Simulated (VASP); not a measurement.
# BaFeO3 (Pm-3m) in VASP: notebook

BaFeO3 is run at these levels: PBEsol; tasks: single point.

Everything below comes from runs of VASP 6.6.1. Logs are shortened: lines on timing, memory, paths and dates and some standing lists are left out, and cuts for length are marked.

## (1) The cell of the first run

Symmetry: Pm-3m, No. 221, cubic system. The conventional cell has a = 3.885 Å, b = 3.885 Å, c = 3.885 Å, α = 90.00°, β = 90.00°, γ = 90.00°. Ba (site symmetry m-3m) has 12 O at 2.75 Å and 8 Fe at 3.36 Å within 3.6 Å. Fe (site symmetry m-3m) has 6 O at 1.94 Å within 2.6 Å. Within 2.6 Å of O (site symmetry 4/mmm) lie 2 Fe at 1.94 Å.

## (2) Single point, PBEsol, collinear spin, ferromagnetic start

INCAR

```
PREC = Accurate
ENCUT = 600
EDIFF = 1E-6
ISMEAR = 0
SIGMA = 0.1
LREAL = False
LASPH = True
NELM = 200
ALGO = Normal
ISIF = 2
LWAVE = False
LCHARG = False
ISPIN = 2
MAGMOM = 0 3.15 0.16 0.16 0.16
LORBIT = 11
LMAXMIX = 4
GGA = PS
NBANDS = 34
GGA_COMPAT = False
```

KPOINTS

```
regular mesh
0
Gamma
  6 6 6
```

POSCAR

```
BaFeO3
1.0
    3.8846583000      0.0000000000      0.0000000000
    0.0000000000      3.8846583000      0.0000000000
    0.0000000000      0.0000000000      3.8846583000
Ba Fe O
1 1 3
Direct
    0.0000000000      0.0000000000      0.0000000000
    0.5000000000      0.5000000000      0.5000000000
    0.5000000000      0.5000000000      0.0000000000
    0.0000000000      0.5000000000      0.5000000000
    0.5000000000      0.0000000000      0.5000000000
```

Potentials or basis: VASP PAW PBE potentials, release 64 (Ba_sv, Fe_sv, O).

Started as:

```console
> cat potpaw_PBE.64/Ba_sv/POTCAR potpaw_PBE.64/Fe_sv/POTCAR potpaw_PBE.64/O/POTCAR > POTCAR
> mpirun -np 1 vasp_std > vasp.out
```

OUTCAR:

```text
PREC = Accurate
   ENCUT = 600
   EDIFF = 1E-6
   ISMEAR = 0
   LREAL = False
   LASPH = True
   NELM = 200
   ISIF = 2
   ISPIN = 2
   LORBIT = 11
   GGA = PS

 ion  position               nearest neighbor table
   1  0.000  0.000  0.000-   3 2.75   4 2.75   5 2.75   4 2.75   5 2.75   3 2.75   4 2.75   4 2.75
                             3 2.75   5 2.75   5 2.75   3 2.75   2 3.36   2 3.36   2 3.36   2 3.36
   2  0.500  0.500  0.500-   3 1.94   4 1.94   5 1.94   3 1.94   5 1.94   4 1.94   1 3.36   1 3.36
                             1 3.36   1 3.36   1 3.36   1 3.36   1 3.36   1 3.36
   3  0.500  0.500  0.000-   2 1.94   2 1.94   1 2.75   1 2.75   1 2.75   1 2.75
   4  0.000  0.500  0.500-   2 1.94   2 1.94   1 2.75   1 2.75   1 2.75   1 2.75
   5  0.500  0.000  0.500-   2 1.94   2 1.94   1 2.75   1 2.75   1 2.75   1 2.75

  LATTYP: Found a simple cubic cell.
 ALAT       =     3.8846583000

  Lattice vectors:

 A1 = (   3.8846583000,   0.0000000000,   0.0000000000)
 A2 = (   0.0000000000,   3.8846583000,   0.0000000000)
 A3 = (   0.0000000000,   0.0000000000,   3.8846583000)

Analysis of symmetry for initial positions (statically):
=====================================================================
 Subroutine PRICEL returns:
 Original cell was already a primitive cell.

 Routine SETGRP: Setting up the symmetry group for a
 simple cubic supercell.

 Subroutine GETGRP returns: Found 48 space group operations
 (whereof 48 operations were pure point group operations)
 out of a pool of 48 trial point group operations.

The static configuration has the point symmetry O_h .

Analysis of symmetry for dynamics (positions and initial velocities):
=====================================================================
 Subroutine PRICEL returns:
 Original cell was already a primitive cell.

 Routine SETGRP: Setting up the symmetry group for a
 simple cubic supercell.

 Subroutine GETGRP returns: Found 48 space group operations
 (whereof 48 operations were pure point group operations)
 out of a pool of 48 trial point group operations.

The dynamic configuration has the point symmetry O_h .

Analysis of structural, dynamic, and magnetic symmetry:
=====================================================================
 Subroutine PRICEL returns:
 Original cell was already a primitive cell.

 Routine SETGRP: Setting up the symmetry group for a
 simple cubic supercell.

 Subroutine GETGRP returns: Found 48 space group operations
 (whereof 48 operations were pure point group operations)
 out of a pool of 48 trial point group operations.

The overall configuration has the point symmetry O_h .

 Subroutine INISYM returns: Found 48 space group operations
 (whereof 48 operations are pure point group operations),
 and found     1 'primitive' translations

----------------------------------------------------------------------------------------

                                     Primitive cell

  volume of cell :      58.6217

  direct lattice vectors                    reciprocal lattice vectors
     3.884658300  0.000000000  0.000000000     0.257422899  0.000000000  0.000000000
     0.000000000  3.884658300  0.000000000     0.000000000  0.257422899  0.000000000
     0.000000000  0.000000000  3.884658300     0.000000000  0.000000000  0.257422899

  length of vectors
     3.884658300  3.884658300  3.884658300     0.257422899  0.257422899  0.257422899

  position of ions in fractional coordinates (direct lattice)
     0.000000000  0.000000000  0.000000000
     0.500000000  0.500000000  0.500000000
     0.500000000  0.500000000  0.000000000
     0.000000000  0.500000000  0.500000000
     0.500000000  0.000000000  0.500000000

  ion indices of the primitive-cell ions
   primitive index   ion index
                 1           1
                 2           2
                 3           3
                 4           4
                 5           5

----------------------------------------------------------------------------------------

 KPOINTS: regular mesh

Automatic generation of k-mesh.
 Grid dimensions read from file:
 generate k-points for:    6    6    6

 Generating k-lattice:

  Cartesian coordinates                     Fractional coordinates (reciprocal lattice)
     0.042903816  0.000000000  0.000000000     0.166666667  0.000000000  0.000000000
     0.000000000  0.042903816  0.000000000     0.000000000  0.166666667  0.000000000
     0.000000000  0.000000000  0.042903816     0.000000000  0.000000000  0.166666667

  Length of vectors
     0.042903816  0.042903816  0.042903816

  Shift w.r.t. Gamma in fractional coordinates (k-lattice)
     0.000000000  0.000000000  0.000000000

 Subroutine IBZKPT returns following result:
 ===========================================

 Found     20 irreducible k-points:

 Following reciprocal coordinates:
            Coordinates               Weight
  0.000000  0.000000  0.000000      1.000000
  0.166667  0.000000  0.000000      6.000000
  0.333333  0.000000  0.000000      6.000000
  0.500000  0.000000  0.000000      3.000000
  0.166667  0.166667  0.000000     12.000000
  0.333333  0.166667  0.000000     24.000000
[... 12 lines left out ...]
  0.500000  0.500000  0.333333      6.000000
  0.500000  0.500000  0.500000      1.000000
   k-points           NKPTS =     20   k-points in BZ     NKDIM =     20   number of bands    NBANDS=     34
   number of dos      NEDOS =    301   number of ions     NIONS =      5
   total plane-waves  NPLWV =  32768
   dimension x,y,z NGX =    32 NGY =   32 NGZ =   32
   dimension x,y,z NGXF=    64 NGYF=   64 NGZF=   64
   ions per type =               1   1   3
   NGX,Y,Z   is equivalent  to a cutoff of  13.69, 13.69, 13.69 a.u.
   NGXF,Y,Z  is equivalent  to a cutoff of  27.39, 27.39, 27.39 a.u.
 SYSTEM =  unknown system
   PREC   = accura    normal or accurate (medium, high low for compatibility)
   ISTART =      0    job   : 0-new  1-cont  2-samecut
   ICHARG =      2    charge: 1-file 2-atom 10-const
   ISPIN  =      2    spin polarized calculation?
   LNONCOLLINEAR =      F non collinear calculations
   LSORBIT =      F    spin-orbit coupling
   LASPH  =      T    aspherical Exc in radial PAW
   ENCUT  =  600.0 eV  44.10 Ry    6.64 a.u.   7.76  7.76  7.76*2*pi/ulx,y,z
   NELM   =    200;   NELMIN=  2; NELMDL= -5     # of ELM steps
   EDIFF  = 0.1E-05   stopping-criterion for ELM
   LREAL  =      F    real-space projection
[... 7 lines left out ...]
   TEBEG  =    0.0;   TEEND  =   0.0 temperature during run
   PSTRESS=    0.0 pullay stress
   NELECT =      44.0000    total number of electrons
   NUPDOWN=      -1.0000    fix difference up-down
   EMIN   =  10.00;   EMAX   =-10.00  energy-range for DOS
   EFERMI =   0.00;   METHOD = LEGACY
   ISMEAR =     0;   SIGMA  =   0.10  broadening in eV -4-tet -1-fermi 0-gaus
   EFERMI_NEDOS =   21; number of points for ismear=-14 and -15
   IALGO  =     38    algorithm
   IMIX   =      4    mixing-type and parameters
     AMIX     =   0.40;   BMIX     =  1.00
     AMIX_MAG =   1.60;   BMIX_MAG =  1.00
  volume/ion in A,a.u.               =      11.72        79.12
  Fermi-wavevector in a.u.,A,eV,Ry     =   1.487783  2.811502 30.116469  2.213498
  Thomas-Fermi vector in A             =   2.600900
   LORBIT       =     11    0 simple, 1 ext, 2 COOP (PROOUT), +10 PAW based schemes
   GGA     = PS    functional components
   LHFCALC =     F    Hartree Fock is set to
   AEXX    =    0.0000 exact exchange contribution
   IVDW    =     0    specifies the selected vdW correction
   LEPSILON=     F    determine dielectric tensor
   LRPA    =     F    only Hartree local field effects (RPA)
 spin polarized calculation
 Gauss-broadening in eV      SIGMA  =   0.10
  energy-cutoff  :      600.00
  volume of cell :       58.62
 maximum number of plane-waves:      1980
 NGX is ok and might be reduce to    32
   NGX = 15   NGY = 15   NGZ = 15

 number of electron      43.9999944 magnetization       3.5144246

 Free energy of the ion-electron system (eV)
  ---------------------------------------------------
  ext. energy  EPLUGINS =         0.00000000
  ---------------------------------------------------
  free energy    TOTEN  =       -36.67100181 eV

  energy without entropy =      -36.65795687  energy(sigma->0) =      -36.66447934

 E-fermi :   4.9290     XC(G=0): -12.0085

 val. band max:        4.9122926170   @ k =   0.3333   0.1667   0.0000
 cond. band min:       4.9411644293   @ k =   0.1667   0.1667   0.0000
 fundamental gap:      0.0288718123
 Fermi energy:         4.9290022184

 spin component 1

 k-point     1 :       0.0000    0.0000    0.0000
  band No.  band energies     occupation
      1     -84.8873      1.00000
      2     -50.9943      1.00000
      3     -50.9943      1.00000
      4     -50.9943      1.00000
      5     -20.2159      1.00000
      6     -13.3253      1.00000
[... 729 lines left out ...]
     33      20.2300      0.00000
     34      20.2303      0.00000
 Fermi energy:         4.9290022184

 spin component 2

 k-point     1 :       0.0000    0.0000    0.0000
  band No.  band energies     occupation
      1     -81.5247      1.00000
      2     -47.7211      1.00000
      3     -47.7211      1.00000
      4     -47.7211      1.00000
      5     -20.1873      1.00000
      6     -13.0267      1.00000
[... 729 lines left out ...]
     33      20.4321      0.00000
     34      20.4321      0.00000

------------------------ aborting loop because EDIFF is reached ----------------------------------------

  FORCE on cell =-STRESS in cart. coord.  units (eV):
  Direction    XX          YY          ZZ          XY          YZ          ZX
  --------------------------------------------------------------------------------------
  -------------------------------------------------------------------------------------
  Total        0.5586465      0.5586465      0.5586465      0.0000000      0.0000000      0.0000000
  in kB       15.2682487     15.2682487     15.2682487      0.0000000      0.0000000      0.0000000
  external PRESSURE =      15.2682487 kB  Pullay stress =       0.0000000 kB

 VOLUME and BASIS-vectors are now :
 -----------------------------------------------------------------------------
  energy-cutoff  :      600.00
  volume of cell :       58.62
      direct lattice vectors                 reciprocal lattice vectors
     3.884658300  0.000000000  0.000000000     0.257422899  0.000000000  0.000000000
     0.000000000  3.884658300  0.000000000     0.000000000  0.257422899  0.000000000
     0.000000000  0.000000000  3.884658300     0.000000000  0.000000000  0.257422899

 POSITION                                       TOTAL-FORCE (eV/Angst)
 -----------------------------------------------------------------------------------
      0.00000      0.00000      0.00000         0.000000      0.000000      0.000000
      1.94233      1.94233      1.94233         0.000000      0.000000      0.000000
      1.94233      1.94233      0.00000         0.000000      0.000000      0.000000
      0.00000      1.94233      1.94233         0.000000      0.000000      0.000000
      1.94233      0.00000      1.94233         0.000000      0.000000      0.000000
 -----------------------------------------------------------------------------------
    total drift:                                0.000000     -0.000000     -0.000000

  FREE ENERGIE OF THE ION-ELECTRON SYSTEM (eV)
  ---------------------------------------------------
  free  energy   TOTEN  =       -36.6710018112 eV

  energy  without entropy=      -36.6579568701  energy(sigma->0) =      -36.66447934

 total charge

# of ion       s       p       d       tot
------------------------------------------
    1        2.009   5.643   0.388   8.040
    2        2.150   6.051   5.294  13.495
    3        1.560   3.407   0.000   4.967
    4        1.560   3.407   0.000   4.967
    5        1.560   3.407   0.000   4.967
--------------------------------------------------
tot          8.837  21.916   5.683  36.436

 magnetization (x)

# of ion       s       p       d       tot
------------------------------------------
    1        0.002   0.014   0.008   0.024
    2        0.011   0.009   2.743   2.763
    3        0.010   0.155   0.000   0.165
    4        0.010   0.155   0.000   0.165
    5        0.010   0.155   0.000   0.165
--------------------------------------------------
tot          0.042   0.489   2.752   3.283
```

Run time: 41 s. Hardware: 1 thread of Intel Xeon 6975P-C (Granite Rapids), shared host; peak memory 0.25 GiB.

What came out:

* Free energy: -36.6710 eV
* Pressure: 1.5 GPa
* Net moment: 3.51 μB per cell
* Site moments: Ba +0.02; Fe +2.76; O +0.17 μB
* Valence electrons inside the program's atomic spheres: Ba 8.04; Fe 13.49; O 4.97

Caveat: the PAW data sets were made with another functional, which shifts forces and pressure a little; spin-orbit coupling is left out, which moves the levels of the heavy elements; a cell with one magnetic atom can't hold antiferromagnetic order, which such compounds often take; semilocal functionals often make such compounds metallic where correlation or magnetic order opens a gap, which also shifts bond lengths.

## (3) Single point, PBEsol, collinear spin, ferromagnetic start

This run uses another cell than the first one, of 12.99 Å³/atom.

INCAR

```
ALGO     = Normal         # electronic algorithm
EDIFF    = 1E-6           # SCF threshold, eV
ENCUT    = 600            # plane-wave cutoff, eV
GGA      = PS             # functional
GGA_COMPAT= F            
ISIF     = 2              # what is computed and relaxed
ISMEAR   = 0              # smearing method
ISPIN    = 2              # spin polarisation
LASPH    = T              # aspherical terms in the spheres
LCHARG   = F              # write CHGCAR
LMAXMIX  = 4              # l up to which the mixer works
LORBIT   = 11             # projections on sites
LREAL    = F              # projectors in reciprocal space
LWAVE    = F              # write WAVECAR
MAGMOM   = 0 4 0 0 0      # initial moments
NBANDS   = 34             # bands
NELM     = 200            # most SCF steps
PREC     = Accurate       # precision mode
SIGMA    = 0.1            # smearing width, eV
```

KPOINTS

```
k-points
0
Gamma
  4 4 4
```

POSCAR: that of step 2 with these lines changed.

```diff
@@ -2,5 +2,5 @@
 1.0
-    3.8846583000      0.0000000000      0.0000000000
-    0.0000000000      3.8846583000      0.0000000000
-    0.0000000000      0.0000000000      3.8846583000
+    4.0200000000      0.0000000000      0.0000000000
+    0.0000000000      4.0200000000      0.0000000000
+    0.0000000000      0.0000000000      4.0200000000
 Ba Fe O
```

Potentials or basis: VASP PAW PBE potentials, release 64 (Ba_sv, Fe_sv, O).

Started as:

```console
> cat potpaw_PBE.64/Ba_sv/POTCAR potpaw_PBE.64/Fe_sv/POTCAR potpaw_PBE.64/O/POTCAR > POTCAR
> mpirun -np 1 vasp_std > vasp.out
```

Wall time 53 s (1 thread of Intel Xeon Platinum 8259CL at 2.50GHz (Skylake/Cascade Lake), shared host); peak memory 0.22 GiB.

The run converged. Its results:

```yaml
Free_energy: -36.5418 eV
Pressure: -12.4 GPa
Net_moment: 3.60 μB per cell
Site_moments: Ba +0.02; Fe +2.94; O +0.14 μB
Valence_electrons_inside_the_program's_atomic_spheres: Ba 7.94; Fe 13.44; O 4.91
```

Levels at points of the mesh, in eV from the Fermi level:
Spin up:
```
           k point  band 22  band 23  band 24  band 25  band 26  band 27
(0.00, 0.00, 0.00)    -2.02    -1.16    -1.16    -1.16     4.31     4.31
(0.50, 0.00, 0.00)    -1.84    -1.14    -1.14    -0.38     6.22     6.77
(0.50, 0.50, 0.00)    -1.57    -1.57    -1.09     1.69     7.01     7.33
(0.50, 0.50, 0.50)    -1.01    -1.01     1.70     1.70     5.81     5.81
```
Spin down:
| k point | band 16 | band 17 | band 18 | band 19 | band 20 | band 21 | band 22 | band 23 | band 24 | band 25 |
| --- | --- | --- | --- | --- | --- | --- | --- | --- | --- | --- |
| (0.00, 0.00, 0.00) | -1.66 | -1.66 | -0.89 | -0.89 | -0.89 | -0.71 | -0.71 | -0.71 | 0.16 | 0.16 |
| (0.50, 0.00, 0.00) | -2.60 | -2.60 | -2.47 | -1.60 | -1.60 | -0.65 | 0.16 | 0.72 | 0.72 | 1.76 |
| (0.50, 0.50, 0.00) | -3.34 | -3.34 | -1.51 | -1.51 | -0.70 | 0.62 | 0.62 | 0.76 | 0.80 | 3.45 |
| (0.50, 0.50, 0.50) | -3.13 | -3.13 | -0.61 | -0.61 | -0.61 | 1.07 | 1.07 | 1.07 | 3.45 | 3.45 |

Caveat: the k points lie up to 0.39 Å⁻¹ apart; the PAW data sets were made with another functional, which shifts forces and pressure a little; spin-orbit coupling is left out, which moves the levels of the heavy elements; a cell with one magnetic atom can't hold antiferromagnetic order, which such compounds often take; semilocal functionals often make such compounds metallic where correlation or magnetic order opens a gap, which also shifts bond lengths. With open d or f shells a metallic result of PBEsol can be an artefact of self-interaction; +U or a hybrid may open a gap.

(Part 1 of 2 ends here.)
